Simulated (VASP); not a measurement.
# Ba2CuHgO4 (P4/mmm) in VASP: further runs

The runs below take Ba2CuHgO4 through single point, with LDA, PBEsol.

Everything below comes from runs of VASP 6.6.1. Logs are shortened: lines on timing, memory, paths and dates and some standing lists are left out, and cuts for length are marked.

## (1) The cell of the first run

Symmetry: P4/mmm, No. 123, tetragonal system. The conventional cell has a = 3.803 Å, b = 3.803 Å, c = 9.402 Å, α = 90.00°, β = 90.00°, γ = 90.00°. Ba (site symmetry 4mm) has 8 O at 2.66 to 2.83 Å and 4 Cu at 3.27 Å within 3.5 Å. Cu (site symmetry 4/mmm) has 4 O at 1.90 Å within 2.5 Å. Hg (site symmetry 4/mmm) has 2 O at 1.96 Å within 2.6 Å. O (site symmetry 4mm) has 1 Hg at 1.96 Å within 2.6 Å. O (site symmetry mmm) has 2 Cu at 1.90 Å within 2.5 Å.

## (2) Single point, LDA

Input file INCAR:

```
SYSTEM = Ba2CuHgO4
PREC = Accurate ; ENCUT = 520
EDIFF = 1E-6 ; ISMEAR = -1
SIGMA = 0.1 ; LREAL = .FALSE.
LASPH = .TRUE. ; NELM = 80
ALGO = Normal ; ISIF = 2
LWAVE = .FALSE. ; LCHARG = .TRUE.
GGA = CA ; LELF = .TRUE.
LVHAR = .TRUE. ; NBANDS = 44
```

Input file KPOINTS:

```
Automatic mesh
0
G
  7 7 3
  0 0 0
```

Input file POSCAR:

```
Ba2CuHgO4
1.0
    3.8026132921      0.0000000000      0.0000000000
    0.0000000000      3.8026132921      0.0000000000
    0.0000000000      0.0000000000      9.4020802104
Ba Cu Hg O
2 1 1 4
Direct
    0.5000000000      0.5000000000      0.6982526673
    0.5000000000      0.5000000000      0.3017473327
    0.0000000000      0.0000000000      0.5000000000
    0.0000000000      0.0000000000      0.0000000000
    0.0000000000      0.0000000000      0.7920269586
    0.0000000000      0.0000000000      0.2079730414
    0.0000000000      0.5000000000      0.5000000000
    0.5000000000      0.0000000000      0.5000000000
```

Potentials or basis: VASP PAW LDA potentials, release 64 (Ba_sv, Cu, Hg, O).

The run is started by

```sh
$ cat potpaw_LDA.64/Ba_sv/POTCAR potpaw_LDA.64/Cu/POTCAR potpaw_LDA.64/Hg/POTCAR potpaw_LDA.64/O/POTCAR > POTCAR
$ mpirun -np 1 vasp_std > vasp.out
```

OUTCAR:

```text
SYSTEM = Ba2CuHgO4
   PREC = Accurate
   ENCUT = 520
   EDIFF = 1E-6
   ISMEAR = -1
   LREAL = .FALSE.
   LASPH = .TRUE.
   NELM = 80
   ISIF = 2
   GGA = CA

 ion  position               nearest neighbor table
   1  0.500  0.500  0.698-   7 2.66   8 2.66   8 2.66   7 2.66   5 2.83   5 2.83   5 2.83   5 2.83
                             3 3.27   3 3.27   3 3.27   3 3.27   2 3.73   4 3.91   4 3.91   4 3.91
   2  0.500  0.500  0.302-   7 2.66   8 2.66   8 2.66   7 2.66   6 2.83   6 2.83   6 2.83   6 2.83
                             3 3.27   3 3.27   3 3.27   3 3.27   1 3.73   4 3.91   4 3.91   4 3.91
   3  0.000  0.000  0.500-   7 1.90   8 1.90   7 1.90   8 1.90   1 3.27   2 3.27   1 3.27   1 3.27
                             2 3.27   2 3.27   1 3.27   2 3.27
   4  0.000  0.000  0.000-   5 1.96   6 1.96   1 3.91   2 3.91   1 3.91   2 3.91   1 3.91   2 3.91
                             1 3.91   2 3.91
   5  0.000  0.000  0.792-   4 1.96   1 2.83   1 2.83   1 2.83   1 2.83
   6  0.000  0.000  0.208-   4 1.96   2 2.83   2 2.83   2 2.83   2 2.83
   7  0.000  0.500  0.500-   3 1.90   3 1.90   1 2.66   2 2.66   1 2.66   2 2.66
   8  0.500  0.000  0.500-   3 1.90   3 1.90   1 2.66   1 2.66   2 2.66   2 2.66

  LATTYP: Found a simple tetragonal cell.
 ALAT       =     3.8026132921
 C/A-ratio  =     2.4725312537

  Lattice vectors:

 A1 = (   3.8026132921,   0.0000000000,   0.0000000000)
 A2 = (   0.0000000000,   3.8026132921,   0.0000000000)
 A3 = (   0.0000000000,   0.0000000000,   9.4020802104)

Analysis of symmetry for initial positions (statically):
=====================================================================
 Subroutine PRICEL returns:
 Original cell was already a primitive cell.

 Routine SETGRP: Setting up the symmetry group for a
 simple tetragonal supercell.

 Subroutine GETGRP returns: Found 16 space group operations
 (whereof 16 operations were pure point group operations)
 out of a pool of 16 trial point group operations.

The static configuration has the point symmetry D_4h.

Analysis of symmetry for dynamics (positions and initial velocities):
=====================================================================
 Subroutine PRICEL returns:
 Original cell was already a primitive cell.

 Routine SETGRP: Setting up the symmetry group for a
 simple tetragonal supercell.

 Subroutine GETGRP returns: Found 16 space group operations
 (whereof 16 operations were pure point group operations)
 out of a pool of 16 trial point group operations.

The dynamic configuration has the point symmetry D_4h.

 Subroutine INISYM returns: Found 16 space group operations
 (whereof 16 operations are pure point group operations),
 and found     1 'primitive' translations

----------------------------------------------------------------------------------------

                                     Primitive cell

  volume of cell :     135.9528

  direct lattice vectors                    reciprocal lattice vectors
     3.802613292  0.000000000  0.000000000     0.262977043  0.000000000  0.000000000
     0.000000000  3.802613292  0.000000000     0.000000000  0.262977043  0.000000000
     0.000000000  0.000000000  9.402080210     0.000000000  0.000000000  0.106359441

  length of vectors
     3.802613292  3.802613292  9.402080210     0.262977043  0.262977043  0.106359441

  position of ions in fractional coordinates (direct lattice)
     0.500000000  0.500000000  0.698252667
     0.500000000  0.500000000  0.301747333
     0.000000000  0.000000000  0.500000000
     0.000000000  0.000000000  0.000000000
     0.000000000  0.000000000  0.792026959
     0.000000000  0.000000000  0.207973041
     0.000000000  0.500000000  0.500000000
     0.500000000  0.000000000  0.500000000

  ion indices of the primitive-cell ions
   primitive index   ion index
                 1           1
                 2           2
                 3           3
                 4           4
                 5           5
                 6           6
                 7           7
                 8           8

----------------------------------------------------------------------------------------

 KPOINTS: Automatic mesh

Automatic generation of k-mesh.
 Grid dimensions read from file:
 generate k-points for:    7    7    3

 Generating k-lattice:

  Cartesian coordinates                     Fractional coordinates (reciprocal lattice)
     0.037568149  0.000000000  0.000000000     0.142857143  0.000000000  0.000000000
     0.000000000  0.037568149  0.000000000     0.000000000  0.142857143  0.000000000
     0.000000000  0.000000000  0.035453147     0.000000000  0.000000000  0.333333333

  Length of vectors
     0.037568149  0.037568149  0.035453147

  Shift w.r.t. Gamma in fractional coordinates (k-lattice)
     0.000000000  0.000000000  0.000000000

 Subroutine IBZKPT returns following result:
 ===========================================

 Found     20 irreducible k-points:

 Following reciprocal coordinates:
            Coordinates               Weight
  0.000000  0.000000  0.000000      1.000000
  0.142857  0.000000  0.000000      4.000000
  0.285714  0.000000  0.000000      4.000000
  0.428571  0.000000  0.000000      4.000000
  0.142857  0.142857  0.000000      4.000000
  0.285714  0.142857  0.000000      8.000000
[... 12 lines left out ...]
  0.428571  0.285714  0.333333     16.000000
  0.428571  0.428571  0.333333      8.000000
   k-points           NKPTS =     20   k-points in BZ     NKDIM =     20   number of bands    NBANDS=     44
   number of dos      NEDOS =    301   number of ions     NIONS =      8
   total plane-waves  NPLWV =  54880
   dimension x,y,z NGX =    28 NGY =   28 NGZ =   70
   dimension x,y,z NGXF=    56 NGYF=   56 NGZF=  140
   ions per type =               2   1   1   4
   NGX,Y,Z   is equivalent  to a cutoff of  12.24, 12.24, 12.38 a.u.
   NGXF,Y,Z  is equivalent  to a cutoff of  24.48, 24.48, 24.75 a.u.
 SYSTEM =  Ba2CuHgO4
   PREC   = accura    normal or accurate (medium, high low for compatibility)
   ISTART =      0    job   : 0-new  1-cont  2-samecut
   ICHARG =      2    charge: 1-file 2-atom 10-const
   ISPIN  =      1    spin polarized calculation?
   LNONCOLLINEAR =      F non collinear calculations
   LSORBIT =      F    spin-orbit coupling
   LASPH  =      T    aspherical Exc in radial PAW
   ENCUT  =  520.0 eV  38.22 Ry    6.18 a.u.   7.07  7.07 17.48*2*pi/ulx,y,z
   NELM   =     80;   NELMIN=  2; NELMDL= -5     # of ELM steps
   EDIFF  = 0.1E-05   stopping-criterion for ELM
   LREAL  =      F    real-space projection
[... 7 lines left out ...]
   TEBEG  =    0.0;   TEEND  =   0.0 temperature during run
   PSTRESS=    0.0 pullay stress
   NELECT =      67.0000    total number of electrons
   NUPDOWN=      -1.0000    fix difference up-down
   EMIN   =  10.00;   EMAX   =-10.00  energy-range for DOS
   EFERMI =   0.00;   METHOD = LEGACY
   ISMEAR =    -1;   SIGMA  =   0.10  broadening in eV -4-tet -1-fermi 0-gaus
   EFERMI_NEDOS =   21; number of points for ismear=-14 and -15
   IALGO  =     38    algorithm
   IMIX   =      4    mixing-type and parameters
     AMIX     =   0.40;   BMIX     =  1.00
     AMIX_MAG =   1.60;   BMIX_MAG =  1.00
  volume/ion in A,a.u.               =      16.99       114.68
  Fermi-wavevector in a.u.,A,eV,Ry     =   1.293115  2.443632 22.750918  1.672145
  Thomas-Fermi vector in A             =   2.424780
   LORBIT       =      0    0 simple, 1 ext, 2 COOP (PROOUT), +10 PAW based schemes
   GGA     = CA    functional components
   LHFCALC =     F    Hartree Fock is set to
   AEXX    =    0.0000 exact exchange contribution
   IVDW    =     0    specifies the selected vdW correction
   LEPSILON=     F    determine dielectric tensor
   LRPA    =     F    only Hartree local field effects (RPA)
 non-spin polarized calculation
  energy-cutoff  :      520.00
  volume of cell :      135.95
 maximum number of plane-waves:      3690
   NGX = 15   NGY = 15   NGZ = 35

 number of electron      66.9999960 magnetization

 Free energy of the ion-electron system (eV)
  ---------------------------------------------------
  ext. energy  EPLUGINS =         0.00000000
  ---------------------------------------------------
  free energy    TOTEN  =       -46.35315701 eV

  energy without entropy =      -46.31085935  energy(sigma->0) =      -46.33200818

 E-fermi :   3.1842     XC(G=0): -10.6341

 val. band max:        3.1112510620   @ k =   0.2857   0.1429   0.3333
 cond. band min:       3.2858693100   @ k =   0.4286   0.1429   0.0000
 fundamental gap:      0.1746182480
 Fermi energy:         3.1841735114

 k-point     1 :       0.0000    0.0000    0.0000
  band No.  band energies     occupation
      1     -23.2042      2.00000
      2     -23.0795      2.00000
      3     -15.2421      2.00000
      4     -14.9837      2.00000
      5     -14.3366      2.00000
      6     -13.6693      2.00000
[... 36 lines left out ...]
     43       9.0850      0.00000
     44      10.1971      0.00000

 k-point     2 :       0.1429    0.0000    0.0000
  band No.  band energies     occupation
      1     -23.1750      2.00000
      2     -23.0555      2.00000
      3     -15.1654      2.00000
      4     -15.0166      2.00000
      5     -14.3669      2.00000
      6     -13.7405      2.00000
[... 36 lines left out ...]
     43       9.4455      0.00000
     44       9.8847      0.00000

 k-point     3 :       0.2857    0.0000    0.0000
  band No.  band energies     occupation
      1     -23.1075      2.00000
      2     -23.0008      2.00000
      3     -15.1499      2.00000
      4     -14.9083      2.00000
      5     -14.4408      2.00000
      6     -13.9264      2.00000
[... 788 lines left out ...]
     43       9.7434      0.00000
     44      10.0503      0.00000

 k-point    20 :       0.4286    0.4286    0.3333
  band No.  band energies     occupation
      1     -22.9252      2.00000
      2     -22.8520      2.00000
      3     -15.0532      2.00000
      4     -14.4262      2.00000
      5     -14.2897      2.00000
      6     -14.2830      2.00000
[... 36 lines left out ...]
     43       9.5399      0.00000
     44      10.8209      0.00000

------------------------ aborting loop because EDIFF is reached ----------------------------------------

  FORCE on cell =-STRESS in cart. coord.  units (eV):
  Direction    XX          YY          ZZ          XY          YZ          ZX
  --------------------------------------------------------------------------------------
  -------------------------------------------------------------------------------------
  Total        1.4777979      1.4777979      3.1153448      0.0000000      0.0000000      0.0000000
  in kB       17.4155566     17.4155566     36.7137230      0.0000000      0.0000000      0.0000000
  external PRESSURE =      23.8482787 kB  Pullay stress =       0.0000000 kB

 VOLUME and BASIS-vectors are now :
 -----------------------------------------------------------------------------
  energy-cutoff  :      520.00
  volume of cell :      135.95
      direct lattice vectors                 reciprocal lattice vectors
     3.802613292  0.000000000  0.000000000     0.262977043  0.000000000  0.000000000
     0.000000000  3.802613292  0.000000000     0.000000000  0.262977043  0.000000000
     0.000000000  0.000000000  9.402080210     0.000000000  0.000000000  0.106359441

 POSITION                                       TOTAL-FORCE (eV/Angst)
 -----------------------------------------------------------------------------------
      1.90131      1.90131      6.56503        -0.000000      0.000000      0.239344
      1.90131      1.90131      2.83705         0.000000      0.000000     -0.239344
      0.00000      0.00000      4.70104        -0.000000     -0.000000      0.000000
      0.00000      0.00000      0.00000        -0.000000     -0.000000      0.000000
      0.00000      0.00000      7.44670         0.000000     -0.000000     -0.417522
      0.00000      0.00000      1.95538        -0.000000     -0.000000      0.417522
      0.00000      1.90131      4.70104        -0.000000     -0.000000      0.000000
      1.90131      0.00000      4.70104        -0.000000     -0.000000      0.000000
 -----------------------------------------------------------------------------------
    total drift:                                0.000000     -0.000000      0.000000

  FREE ENERGIE OF THE ION-ELECTRON SYSTEM (eV)
  ---------------------------------------------------
  free  energy   TOTEN  =       -46.3531570103 eV

  energy  without entropy=      -46.3108593500  energy(sigma->0) =      -46.33200818
```

It took 85 s on 1 thread of AMD EPYC 9R45 (Zen 5), shared host; peak memory 0.23 GiB.

Results:

```yaml
Free_energy: -46.3532 eV
Pressure: 2.4 GPa
Largest_force: 0.418 eV/Å
Band_gap_on_the_k_mesh: zero (an odd number of electrons rules out a gap without spin polarisation)
```

Forces in eV/Å, atoms in the order of the input:
```
Ba   0.000  0.000  0.239
Ba   0.000  0.000 -0.239
Cu   0.000  0.000  0.000
Hg   0.000  0.000  0.000
O    0.000  0.000 -0.418
O    0.000  0.000  0.418
O    0.000  0.000  0.000
O    0.000  0.000  0.000
```

Caveat: spin-orbit coupling is left out, which moves the levels of the heavy elements; an odd number of electrons without spin polarisation forces a metal; a magnetic or distorted state may lie lower; semilocal functionals often make such compounds metallic where correlation or magnetic order opens a gap, which also shifts bond lengths.

(Continued in part 2 of 2.)

The gap in the log of VASP goes by the Fermi energy; the results here count the filled bands.